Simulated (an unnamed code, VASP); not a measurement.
## ZnS: VASP beside the unnamed code

Wanted: the spread between two codes on one cell, functional and k mesh. The cell is taken from a series of runs on this material, whose earlier steps may have relaxed, scaled, displaced or heated it; both programs get it as it stands.

Method: plane waves, with VASP 6.6.1 beside it; PBE, in the unnamed code.

### 1. Set-up

It takes space group Imm2 (No. 44, orthorhombic). Conventional cell: a = 3.850 Å, b = 3.888 Å, c = 5.411 Å, α = 90.00°, β = 90.00°, γ = 90.00°. S has 4 Zn at 2.36 Å nearest. Nearest to Zn lie 4 S at 2.36 Å. Farther neighbours and most contacts between anions are not listed.

### 2. VASP: zone-centre phonons, PBE

Second derivatives magnify differences that forces hide, and they need a tight electronic threshold.

Lines of VASP's logs that name or quote its potential files are left out.

INCAR reads:

```
SYSTEM = ZnS
PREC = Accurate
ENCUT = 500
EDIFF = 1E-08
NELM = 120
ISMEAR = 0
SIGMA = 0.01
LREAL = .FALSE.
ALGO = Normal
GGA = PE
NBANDS = 15
LORBIT = 11
LWAVE = .FALSE.
LCHARG = .FALSE.
ISIF = 2
IBRION = 8
LASPH = .TRUE.
GGA_COMPAT = .FALSE.
EFERMI = MIDGAP
KPAR = 2
```

POSCAR reads:

```
ZnS
1.0
    0.0132665622      2.7357826017      2.7056731082
    2.7357826017      0.0132665622      2.7056731082
    2.7490491639      2.7490491639      0.0000000000
S Zn
1 1
Direct
    0.9991931123      0.9991931123      0.0008068877
    0.7508068877      0.7508068877      0.7491931123
```

KPOINTS reads:

```
Automatic mesh
0
Gamma
12 12 12
0 0 0
```

PAW data sets: S and Zn (PBE family, release 64).

The run is started by

```bash
$ mpirun -np 2 vasp_std
```

Numbers of over 12 decimals in the logs are rounded to 6 here.

Log:

```text
[banner, memory and clock lines left out]
running    2 mpi-ranks, on    1 nodes
 distrk:  each k-point on    1 cores,    2 groups
 distr:  one band on    1 cores,    1 groups

 POSCAR found type information on POSCAR S Zn
 POSCAR found :  2 types and       2 ions
 LDA part: xc-table for (Slater+PW92), standard interpolation
 POSCAR, INCAR and KPOINTS ok, starting setup
 FFT: planning ... GRIDC
 FFT: planning ... GRID_SOFT
 FFT: planning ... GRID
 WAVECAR not read
 entering main loop
       N       E                     dE             d eps       ncg     rms          rms(c)
DAV:   1     0.805318903726E+02    0.80532E+02   -0.83993E+03  8400   0.136E+03
DAV:   2    -0.199490234235E+01   -0.82527E+02   -0.77432E+02  9338   0.259E+02
DAV:   3    -0.722413254729E+01   -0.52292E+01   -0.52013E+01 10563   0.622E+01
DAV:   4    -0.727810662198E+01   -0.53974E-01   -0.53957E-01 10129   0.670E+00
DAV:   5    -0.727874510434E+01   -0.63848E-03   -0.63846E-03 10801   0.693E-01    0.654E+00
DAV:   6    -0.687021128697E+01    0.40853E+00   -0.78834E-01 12884   0.315E+01    0.512E+00
DAV:   7    -0.685166416346E+01    0.18547E-01   -0.25889E-01  9793   0.471E+00    0.265E+00
DAV:   8    -0.685102075063E+01    0.64341E-03   -0.51646E-03 10270   0.772E-01    0.707E-01
DAV:   9    -0.685131064301E+01   -0.28989E-03   -0.11826E-03 10143   0.288E-01    0.990E-02
DAV:  10    -0.685147946591E+01   -0.16882E-03   -0.18861E-04  9681   0.146E-01    0.500E-02
DAV:  11    -0.685147780281E+01    0.16631E-05   -0.33612E-05 10647   0.953E-02    0.593E-03
DAV:  12    -0.685147877472E+01   -0.97191E-06   -0.35923E-06 10862   0.226E-02    0.393E-03
DAV:  13    -0.685147882093E+01   -0.46216E-07   -0.66375E-07  9598   0.984E-03    0.202E-03
DAV:  14    -0.685147879836E+01    0.22579E-07   -0.82650E-08 11109   0.237E-03    0.982E-04
DAV:  15    -0.685147881531E+01   -0.16953E-07   -0.33337E-09  6573   0.919E-04    0.280E-04
DAV:  16    -0.685147882112E+01   -0.58087E-08   -0.17333E-09  5222   0.758E-04
   1 F= -.68514788E+01 E0= -.68514788E+01  d E =0.000000E+00
 Linear response reoptimize wavefunctions to high precision
DAV:   1    -0.685147882155E+01   -0.43110E-09   -0.93483E-10  6979   0.249E-04
DAV:   2    -0.685147882155E+01   -0.22737E-12   -0.60473E-11  4732   0.663E-05
 Linear response DOF=           4
 Linear response progress:
  Degree of freedom:   1/  4
       N       E                     dE             d eps       ncg     rms          rms(c)
RMM:   1    -0.107202630548E+00   -0.10720E+00    0.49235E-02 65651   0.219E+00
RMM:   2    -0.104834575354E+00    0.23681E-02   -0.46631E-03 41720   0.624E-01    0.159E-01
RMM:   3    -0.105295029081E+00   -0.46045E-03   -0.27873E-04 45120   0.133E-01    0.793E-02
RMM:   4    -0.105796370434E+00   -0.50134E-03   -0.52030E-05 46017   0.498E-02    0.160E-02
RMM:   5    -0.105842974283E+00   -0.46604E-04   -0.32209E-06 47728   0.137E-02    0.951E-03
RMM:   6    -0.105829961950E+00    0.13012E-04   -0.20657E-07 46624   0.383E-03    0.503E-03
RMM:   7    -0.105833960232E+00   -0.39983E-05   -0.16491E-07 44830   0.152E-03    0.350E-04
RMM:   8    -0.105833335517E+00    0.62471E-06    0.11709E-08 48457   0.367E-04    0.704E-05
RMM:   9    -0.105832691723E+00    0.64379E-06   -0.35237E-10 46094   0.151E-04    0.577E-05
RMM:  10    -0.105832998119E+00   -0.30640E-06   -0.19438E-09 48844   0.492E-05    0.131E-05
RMM:  11    -0.105833075815E+00   -0.77696E-07   -0.56766E-10 48641   0.207E-05    0.897E-06
RMM:  12    -0.105833067128E+00    0.86868E-08    0.67636E-09 44686   0.623E-06    0.702E-07
 first order change of Fermi-energy   0.10300E-03
 force on displaced ion       1 direction 1 :  -5.319   0.067   0.001
 Linear response progress:
  Degree of freedom:   2/  4
       N       E                     dE             d eps       ncg     rms          rms(c)
RMM:   1    -0.106940452810E+00   -0.10694E+00    0.49965E-02 20894   0.218E+00
RMM:   2    -0.104777401332E+00    0.21631E-02   -0.46623E-03 13626   0.617E-01    0.157E-01
RMM:   3    -0.105224285382E+00   -0.44688E-03   -0.27320E-04 14472   0.130E-01    0.786E-02
RMM:   4    -0.105719634030E+00   -0.49535E-03   -0.47554E-05 14747   0.487E-02    0.157E-02
RMM:   5    -0.105767627161E+00   -0.47993E-04   -0.27625E-06 15195   0.133E-02    0.944E-03
RMM:   6    -0.105754528817E+00    0.13098E-04   -0.23232E-07 14940   0.370E-03    0.494E-03
RMM:   7    -0.105758278496E+00   -0.37497E-05   -0.10808E-07 14239   0.148E-03    0.331E-04
RMM:   8    -0.105757685170E+00    0.59333E-06   -0.40993E-09 15480   0.360E-04    0.683E-05
RMM:   9    -0.105757090525E+00    0.59465E-06    0.42074E-09 14661   0.144E-04    0.560E-05
RMM:  10    -0.105757380393E+00   -0.28987E-06   -0.96373E-10 15455   0.474E-05    0.135E-05
RMM:  11    -0.105757445805E+00   -0.65412E-07   -0.16253E-09 15579   0.187E-05    0.852E-06
RMM:  12    -0.105757438411E+00    0.73942E-08    0.19587E-09 14126   0.578E-06    0.590E-07
 first order change of Fermi-energy   0.18983E-01
 force on displaced ion       1 direction 3 :   0.000   0.000  -5.273
 Linear response progress:
  Degree of freedom:   3/  4
       N       E                     dE             d eps       ncg     rms          rms(c)
RMM:   1    -0.211550758553E+00   -0.21155E+00   -0.11237E-02 36646   0.204E+00
RMM:   2    -0.209808486671E+00    0.17423E-02   -0.27021E-03 41797   0.407E-01    0.109E-01
RMM:   3    -0.209514847165E+00    0.29364E-03   -0.52929E-05 49483   0.607E-02    0.645E-02
RMM:   4    -0.209097825321E+00    0.41702E-03   -0.13996E-05 48396   0.290E-02    0.295E-03
RMM:   5    -0.209083214218E+00    0.14611E-04   -0.27043E-07 51189   0.403E-03    0.164E-03
RMM:   6    -0.209083100858E+00    0.11336E-06   -0.17487E-07 49148   0.238E-03    0.359E-04
RMM:   7    -0.209082982345E+00    0.11851E-06   -0.37051E-09 52016   0.420E-04    0.115E-04
RMM:   8    -0.209082660800E+00    0.32154E-06   -0.74541E-09 50214   0.259E-04    0.443E-05
RMM:   9    -0.209082544870E+00    0.11593E-06    0.22498E-09 51944   0.737E-05    0.622E-06
RMM:  10    -0.209082591303E+00   -0.46432E-07   -0.34828E-12 52505   0.181E-05    0.376E-06
RMM:  11    -0.209082607954E+00   -0.16651E-07    0.20397E-10 49573   0.104E-05    0.652E-07
RMM:  12    -0.209082607847E+00    0.10666E-09   -0.10916E-10 34248   0.395E-06    0.314E-07
 first order change of Fermi-energy  -0.16334E-04
 force on displaced ion       2 direction 1 :  -5.278   0.065   0.001
 Linear response progress:
  Degree of freedom:   4/  4
       N       E                     dE             d eps       ncg     rms          rms(c)
RMM:   1    -0.211346982501E+00   -0.21135E+00   -0.97949E-03 11880   0.204E+00
RMM:   2    -0.209756385065E+00    0.15906E-02   -0.25904E-03 13446   0.398E-01    0.108E-01
RMM:   3    -0.209460312691E+00    0.29607E-03   -0.49473E-05 15797   0.592E-02    0.639E-02
RMM:   4    -0.209038970988E+00    0.42134E-03   -0.13398E-05 15413   0.293E-02    0.279E-03
RMM:   5    -0.209026269536E+00    0.12701E-04   -0.24804E-07 16420   0.391E-03    0.164E-03
RMM:   6    -0.209026069404E+00    0.20013E-06   -0.15561E-07 15648   0.245E-03    0.352E-04
RMM:   7    -0.209026014815E+00    0.54588E-07    0.72701E-10 16623   0.372E-04    0.118E-04
RMM:   8    -0.209025610542E+00    0.40427E-06   -0.48112E-09 15864   0.254E-04    0.370E-05
RMM:   9    -0.209025525443E+00    0.85099E-07    0.22627E-10 16720   0.686E-05    0.854E-06
RMM:  10    -0.209025567435E+00   -0.41992E-07   -0.13624E-10 16764   0.180E-05    0.396E-06
RMM:  11    -0.209025589999E+00   -0.22564E-07    0.32027E-11 15941   0.102E-05    0.686E-07
RMM:  12    -0.209025588898E+00    0.11007E-08    0.35644E-11 11107   0.369E-06    0.338E-07
 first order change of Fermi-energy  -0.18270E-01
 force on displaced ion       2 direction 3 :   0.000   0.000  -5.198
 Linear response finished
```

Parts of OUTCAR (step 2):

```text
ion  position               nearest neighbor table
   1  0.999  0.999  0.001-   2 2.36   2 2.36   2 2.36   2 2.36
   2  0.751  0.751  0.749-   1 2.36   1 2.36   1 2.36   1 2.36

  LATTYP: Found a body centered orthorhombic cell.
 ALAT       =     3.8502191068
 B/A-ratio  =     1.0097458101
 C/A-ratio  =     1.4054644856

 Subroutine GETGRP returns: Found  4 space group operations
 (whereof  4 operations were pure point group operations)

The static configuration has the point symmetry C_2v.

 Found    280 irreducible k-points:

   k-points           NKPTS =    280   k-points in BZ     NKDIM =    280   number of bands    NBANDS=     15

   dimension x,y,z NGX =    28 NGY =   28 NGZ =   28
   dimension x,y,z NGXF=    56 NGYF=   56 NGZF=   56

   ENCUT  =  500.0 eV  36.75 Ry    6.06 a.u.   7.02  7.02  7.09*2*pi/ulx,y,z

   NELECT =      18.0000    total number of electrons

 k-points in reciprocal lattice and weights: Automatic mesh
   0.00000000  0.00000000  0.00000000       0.001
   0.08333333 -0.00000000  0.00000000       0.002
   0.16666667  0.00000000  0.00000000       0.002
   0.25000000  0.00000000  0.00000000       0.002
   0.33333333  0.00000000  0.00000000       0.002
   0.41666667 -0.00000000  0.00000000       0.002
   0.50000000  0.00000000  0.00000000       0.001
   0.08333333  0.08333333  0.00000000       0.001
   0.16666667  0.08333333  0.00000000       0.002
[...]
0.25000000  0.25000000  0.50000000       0.001
  -0.25000000  0.25000000  0.50000000       0.001

 average (electrostatic) potential at core
       1 -88.7609       2 -36.4373

  Total       -0.0779114     -0.0779114      0.0334381     -0.1116487      0.0000000      0.0000000
  in kB       -3.0821487     -3.0821487      1.3228004     -4.4167829      0.0000000      0.0000000
  external PRESSURE =      -1.6138324 kB  Pullay stress =       0.0000000 kB

  energy-cutoff  :      500.00
  volume of cell :       40.50
      direct lattice vectors                 reciprocal lattice vectors
     0.013266562  2.735782602  2.705673108    -0.183653647  0.183653647  0.184796899
     2.735782602  0.013266562  2.705673108     0.183653647 -0.183653647  0.184796899
     2.749049164  2.749049164  0.000000000     0.181881069  0.181881069 -0.184796899

 POSITION                                       TOTAL-FORCE (eV/Angst)
 -----------------------------------------------------------------------------------
      2.74905      2.74905      5.40698         0.000000      0.000000     -0.000731
      4.12357      4.12357      4.06288        -0.000000     -0.000000      0.000731
 -----------------------------------------------------------------------------------
    total drift:                                0.000000      0.000000      0.000665

 Eigenvectors and eigenvalues of the dynamical matrix
 ----------------------------------------------------

   1 f  =    7.811590 THz    49.081664 2PiTHz  260.566579 cm-1    32.306124 meV
             X         Y         Z           dx          dy          dz
      2.749049  2.749049  5.406980     0.579983   -0.579983    0.000000
      4.123574  4.123574  4.062876    -0.404500    0.404500   -0.000000

   2 f  =    7.721190 THz    48.513667 2PiTHz  257.551171 cm-1    31.932261 meV
             X         Y         Z           dx          dy          dz
      2.749049  2.749049  5.406980    -0.000000   -0.000000    0.821038
      4.123574  4.123574  4.062876     0.000000   -0.000000   -0.570874

   3 f  =    7.714175 THz    48.469590 2PiTHz  257.317177 cm-1    31.903250 meV
             X         Y         Z           dx          dy          dz
      2.749049  2.749049  5.406980    -0.579906   -0.579906   -0.000000
      4.123574  4.123574  4.062876     0.404610    0.404610    0.000000

   4 f/i=    0.013236 THz     0.083166 2PiTHz    0.441516 cm-1     0.054741 meV
             X         Y         Z           dx          dy          dz
      2.749049  2.749049  5.406980     0.404610    0.404610   -0.000000
      4.123574  4.123574  4.062876     0.579906    0.579906   -0.000000

   5 f/i=    0.014897 THz     0.093601 2PiTHz    0.496911 cm-1     0.061609 meV
             X         Y         Z           dx          dy          dz
      2.749049  2.749049  5.406980    -0.404500    0.404500   -0.000000
      4.123574  4.123574  4.062876    -0.579983    0.579983   -0.000000

   6 f/i=    0.025776 THz     0.161953 2PiTHz    0.859783 cm-1     0.106600 meV
             X         Y         Z           dx          dy          dz
      2.749049  2.749049  5.406980    -0.000000    0.000000    0.570874
      4.123574  4.123574  4.062876    -0.000000    0.000000    0.821038

 ELASTIC MODULI CONTR FROM IONIC RELAXATION (kBar)
 Direction    XX          YY          ZZ          XY          YZ          ZX
 --------------------------------------------------------------------------------
 XX          -0.2432     -0.2432     -0.2481      6.2781     -0.0000      0.0000
 YY          -0.2432     -0.2432     -0.2481      6.2781      0.0000     -0.0000
 ZZ          -0.2481     -0.2481     -0.2531      6.4042      0.0000     -0.0000
 XY           6.2781      6.2781      6.4042   -162.0743      0.0000      0.0000
 YZ          -0.0000      0.0000      0.0000      0.0000   -163.5072      7.6818
 ZX           0.0000     -0.0000     -0.0000      0.0000      7.6818   -155.9567
 --------------------------------------------------------------------------------
```

(Continued in part 2 of 2.)

[Lines on the potential files, build, host, timing and source positions are cut from VASP's logs without a mark.]

[Logs are printed without paths, hosts, clocks, repeated set-up lines and the standing remarks that a program may print on its own settings, such as how far it seeks lower states.]

[Hosts, paths, dates, database ids (printed as entryN), source tags and the programs' standing remarks are cut or masked in the printed files.]

[VASP runs that did not converge can be left out without a line of their own.]
